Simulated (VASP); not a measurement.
# Si (Cmcm) in VASP: a series of runs

Si is run at these levels: PBEsol; tasks: single point.

Program: VASP 6.6.1. These are calculated values, not measurements. Logs are shortened: lines on timing, memory, paths and dates and some standing lists are left out, and cuts for length are marked.

## Step 1: The cell of the first run

It takes space group Cmcm (No. 63, orthorhombic). Conventional cell: a = 3.870 Å, b = 6.570 Å, c = 6.333 Å, α = 90.00°, β = 90.00°, γ = 90.00°. Si (site symmetry m) has 4 Si at 2.33 to 2.37 Å within 3.1 Å.

## Step 2: Single point, PBEsol (strain +0.0100 x Voigt [1, -1, 0, 0, 0, 0])

The input, INCAR:

```
PREC = Accurate
ENCUT = 520
EDIFF = 1E-6
ISMEAR = 0
SIGMA = 0.03
LREAL = F
LASPH = T
NELM = 80
ALGO = Normal
ISIF = 2
LWAVE = F
LCHARG = F
GGA = PS
NBANDS = 16
```

The input, KPOINTS:

```
Automatic mesh
0
Gamma
  12 12 6
```

The input, POSCAR:

```
Si
1.0
    3.8696306351      0.0000000000      0.0000000000
   -1.9348153176      3.2848380683      0.0000000000
    0.0000000000      0.0000000000      6.3326220002
Si
4
Direct
    0.3333333333      0.6666666667      0.0630095000
    0.6666666667      0.3333333333      0.5630095000
    0.3333333333      0.6666666667      0.4369905000
    0.6666666667      0.3333333333      0.9369905000
```

Potentials or basis: VASP PAW PBE potentials, release 64 (Si).

Command:

```sh
$ cat potpaw_PBE.64/Si/POTCAR > POTCAR
$ mpirun -np 1 vasp_std > vasp.out
```

OUTCAR:

```text
PREC = Accurate
   ENCUT = 520
   EDIFF = 1E-6
   ISMEAR = 0
   LREAL = F
   LASPH = T
   NELM = 80
   ISIF = 2
   GGA = PS

 ion  position               nearest neighbor table
   1  0.333  0.667  0.063-   4 2.33   4 2.36   4 2.36   3 2.37
   2  0.667  0.333  0.563-   3 2.33   3 2.36   3 2.36   4 2.37
   3  0.333  0.667  0.437-   2 2.33   2 2.36   2 2.36   1 2.37
   4  0.667  0.333  0.937-   1 2.33   1 2.36   1 2.36   2 2.37

  Warning from LATTYP: Monoclinic adjustment (A1->A3, A2->A1, A3->A2)!
  LATTYP: Found a base centered orthorhombic cell.
 ALAT       =     3.8696306351
 B/A-ratio  =     1.6977527718
 C/A-ratio  =     1.6364926261

  Lattice vectors:

 A1 = (   1.9348153176,  -3.2848380683,   0.0000000000)
 A2 = (   1.9348153175,   3.2848380683,   0.0000000000)
 A3 = (   0.0000000000,   0.0000000000,   6.3326220002)

Analysis of symmetry for initial positions (statically):
=====================================================================
 Subroutine PRICEL returns:
 Original cell was already a primitive cell.

 Routine SETGRP: Setting up the symmetry group for a
 base centered orthorhombic supercell.

 Subroutine GETGRP returns: Found  8 space group operations
 (whereof  4 operations were pure point group operations)
 out of a pool of  8 trial point group operations.

The static configuration has the point symmetry C_2h.
 The point group associated with its full space group is D_2h.

Analysis of symmetry for dynamics (positions and initial velocities):
=====================================================================
 Subroutine PRICEL returns:
 Original cell was already a primitive cell.

 Routine SETGRP: Setting up the symmetry group for a
 base centered orthorhombic supercell.

 Subroutine GETGRP returns: Found  8 space group operations
 (whereof  4 operations were pure point group operations)
 out of a pool of  8 trial point group operations.

The dynamic configuration has the point symmetry C_2h.
 The point group associated with its full space group is D_2h.

 Subroutine INISYM returns: Found  8 space group operations
 (whereof  4 operations are pure point group operations),
 and found     1 'primitive' translations

----------------------------------------------------------------------------------------

                                     Primitive cell

  volume of cell :      80.4947

  direct lattice vectors                    reciprocal lattice vectors
     3.869630635  0.000000000  0.000000000     0.258422597  0.152214505  0.000000000
[... 87 lines left out ...]
   LASPH  =      T    aspherical Exc in radial PAW
   ENCUT  =  520.0 eV  38.22 Ry    6.18 a.u.   7.19  7.09 11.77*2*pi/ulx,y,z
   NELM   =     80;   NELMIN=  2; NELMDL= -5     # of ELM steps
   EDIFF  = 0.1E-05   stopping-criterion for ELM
   LREAL  =      F    real-space projection
[... 7 lines left out ...]
   TEBEG  =    0.0;   TEEND  =   0.0 temperature during run
   PSTRESS=    0.0 pullay stress
   NELECT =      16.0000    total number of electrons
   NUPDOWN=      -1.0000    fix difference up-down
   EMIN   =  10.00;   EMAX   =-10.00  energy-range for DOS
   EFERMI =   0.00;   METHOD = LEGACY
   ISMEAR =     0;   SIGMA  =   0.03  broadening in eV -4-tet -1-fermi 0-gaus
   EFERMI_NEDOS =   21; number of points for ismear=-14 and -15
   IALGO  =     38    algorithm
   IMIX   =      4    mixing-type and parameters
     AMIX     =   0.40;   BMIX     =  1.00
     AMIX_MAG =   1.60;   BMIX_MAG =  1.00
  volume/ion in A,a.u.               =      20.12       135.80
  Fermi-wavevector in a.u.,A,eV,Ry     =   0.955416  1.805474 12.419665  0.912820
  Thomas-Fermi vector in A             =   2.084252
   LORBIT       =      0    0 simple, 1 ext, 2 COOP (PROOUT), +10 PAW based schemes
   GGA     = PS    functional components
   LHFCALC =     F    Hartree Fock is set to
   AEXX    =    0.0000 exact exchange contribution
   IVDW    =     0    specifies the selected vdW correction
   LEPSILON=     F    determine dielectric tensor
   LRPA    =     F    only Hartree local field effects (RPA)
 non-spin polarized calculation
 Gauss-broadening in eV      SIGMA  =   0.03
  energy-cutoff  :      520.00
  volume of cell :       80.49
 maximum number of plane-waves:      2186
 NGX is ok and might be reduce to    30
   NGX = 15   NGY = 15   NGZ = 23

 number of electron      16.0000000 magnetization

 Free energy of the ion-electron system (eV)
  ---------------------------------------------------
  ext. energy  EPLUGINS =         0.00000000
  ---------------------------------------------------
  free energy    TOTEN  =       -22.93962506 eV

  energy without entropy =      -22.93962472  energy(sigma->0) =      -22.93962489

 E-fermi :   6.0969     XC(G=0):  -9.5293

 val. band max:        6.0314787768   @ k =   0.0000   0.0000   0.0000
 cond. band min:       6.1622737854   @ k =   0.0000   0.5000   0.0000
 fundamental gap:      0.1307950086
 Fermi energy:         6.0968763825

 k-point     1 :       0.0000    0.0000    0.0000
  band No.  band energies     occupation
      1      -6.2323      2.00000
      2      -3.9313      2.00000
      3      -1.2714      2.00000
      4       4.4239      2.00000
      5       4.5090      2.00000
      6       5.6390      2.00000
[... 433 lines left out ...]
      3      -1.4259      2.00000
      4       0.0029      2.00000
      5       1.2409      2.00000
      6       2.0456      2.00000
[... 8 lines left out ...]
     15      12.2370      0.00000
     16      13.3122      0.00000

 [... further k-points ...]

------------------------ aborting loop because EDIFF is reached ----------------------------------------

  FORCE on cell =-STRESS in cart. coord.  units (eV):
  Direction    XX          YY          ZZ          XY          YZ          ZX
  --------------------------------------------------------------------------------------
  -------------------------------------------------------------------------------------
  Total       -1.0328236      0.7230191     -0.1299552     -0.0000000      0.0000000      0.0000000
  in kB      -20.5574715     14.3910765     -2.5866474     -0.0000000      0.0000000      0.0000000
  external PRESSURE =      -2.9176808 kB  Pullay stress =       0.0000000 kB

 VOLUME and BASIS-vectors are now :
 -----------------------------------------------------------------------------
  energy-cutoff  :      520.00
  volume of cell :       80.49
      direct lattice vectors                 reciprocal lattice vectors
     3.869630635  0.000000000  0.000000000     0.258422597  0.152214505  0.000000000
    -1.934815318  3.284838068  0.000000000     0.000000000  0.304429010  0.000000000
     0.000000000  0.000000000  6.332622000     0.000000000  0.000000000  0.157912473

 POSITION                                       TOTAL-FORCE (eV/Angst)
 -----------------------------------------------------------------------------------
     -0.00000      2.18989      0.39902         0.000000     -0.166534     -0.002892
      1.93482      1.09495      3.56533        -0.000000      0.166534     -0.002892
     -0.00000      2.18989      2.76730         0.000000     -0.166534      0.002892
      1.93482      1.09495      5.93361        -0.000000      0.166534      0.002892
 -----------------------------------------------------------------------------------
    total drift:                               -0.000000      0.000000     -0.000000

  FREE ENERGIE OF THE ION-ELECTRON SYSTEM (eV)
  ---------------------------------------------------
  free  energy   TOTEN  =       -22.9396250619 eV

  energy  without entropy=      -22.9396247236  energy(sigma->0) =      -22.93962489
```

stdout:

```text
POSCAR found type information on POSCAR Si
 POSCAR found :  1 types and       4 ions
 scaLAPACK will be used
 -----------------------------------------------------------------------------
|                                                                             |
|                                                                             |
|     You enforced a specific xc type in the INCAR file but a different       |
|     I HOPE YOU KNOW WHAT YOU ARE DOING!                                     |
|                                                                             |
 -----------------------------------------------------------------------------

 LDA part: xc-table for (Slater+PW92), standard interpolation
 POSCAR, INCAR and KPOINTS ok, starting setup
 FFT: planning ... GRIDC
 FFT: planning ... GRID_SOFT
 FFT: planning ... GRID
 WAVECAR not read
 entering main loop
```

Wall time 4.4 min (1 thread of Intel Xeon 8259CL, shared host); peak memory 0.29 GiB.

What came out:

```
Free energy            : -22.9396 eV
Pressure               : -0.3 GPa
Largest force          : 0.167 eV/Å
Band gap on the k mesh : 0.13 eV (least direct gap 0.90 eV)
```

Forces on the atoms (eV/Å):
```
Si   0.000 -0.167 -0.003
Si   0.000  0.167 -0.003
Si   0.000 -0.167  0.003
Si   0.000  0.167  0.003
```

Stress tensor (GPa, compression positive):
```
-2.06  0.00  0.00
 0.00  1.44  0.00
 0.00  0.00 -0.26
```

Caveat: the cell differs from its parent crystal (strain +0.0100 x Voigt [1, -1, 0, 0, 0, 0]); the PAW data sets were made with another functional, which shifts forces and pressure a little.

## Step 3: Single point, PBEsol (strain -0.0100 x Voigt [1, -1, 0, 0, 0, 0])

The input, INCAR:

```
PREC = Accurate ; ENCUT = 520
EDIFF = 1E-6 ; ISMEAR = 0
SIGMA = 0.03 ; LREAL = F
LASPH = T ; NELM = 80
ALGO = Normal ; ISIF = 2
LWAVE = F ; LCHARG = F
GGA = PS ; NBANDS = 16
```

KPOINTS is that of step 2.

POSCAR: that of step 2 with these lines changed.

```diff
@@ -2,4 +2,4 @@
 1.0
-    3.8696306351      0.0000000000      0.0000000000
-   -1.9348153176      3.2848380683      0.0000000000
+    3.7930042859      0.0000000000      0.0000000000
+   -1.8965021430      3.3511984333      0.0000000000
     0.0000000000      0.0000000000      6.3326220002
```

Potentials or basis: VASP PAW PBE potentials, release 64 (Si).

Command:

```sh
$ cat potpaw_PBE.64/Si/POTCAR > POTCAR
$ mpirun -np 1 vasp_std > vasp.out
```

It took 2.9 min on 1 thread of Intel Xeon 8259CL, shared host; peak memory 0.29 GiB.

The run converged. Its results:

```
Free energy            : -22.9397 eV
Pressure               : -0.3 GPa
Largest force          : 0.155 eV/Å
Band gap on the k mesh : 0.19 eV (least direct gap 0.89 eV)
```

Forces on the atoms (eV/Å):
```
Si   0.000  0.155 -0.003
Si   0.000 -0.155 -0.003
Si   0.000  0.155  0.003
Si   0.000 -0.155  0.003
```

Stress tensor (GPa, compression positive):
```
 1.42  0.00  0.00
 0.00 -2.04  0.00
 0.00  0.00 -0.26
```

Levels at points of the mesh, in eV from the valence-band top:
```
           k point  band 5  band 6  band 7  band 8  band 9  band 10  band 11  band 12
(0.00, 0.00, 0.00)   -1.52   -0.40   -0.08    0.00    0.89     1.83     2.01     2.25
(0.50, 0.00, 0.00)   -4.74   -3.19   -3.07   -1.54    0.19     2.15     2.83     2.95
(0.00, 0.50, 0.00)   -4.79   -3.08   -3.00   -1.37    0.39     2.39     2.87     3.12
(0.00, 0.00, 0.50)   -1.02   -1.02   -0.93   -0.93    1.67     1.67     2.79     2.79
(0.50, 0.00, 0.50)   -2.55   -2.55   -2.49   -2.49    0.72     0.72     1.52     1.52
(0.00, 0.50, 0.50)   -2.54   -2.54   -2.36   -2.36    0.88     0.88     1.54     1.54
```

Caveat: the cell differs from its parent crystal (strain -0.0100 x Voigt [1, -1, 0, 0, 0, 0]); the PAW data sets were made with another functional, which shifts forces and pressure a little.
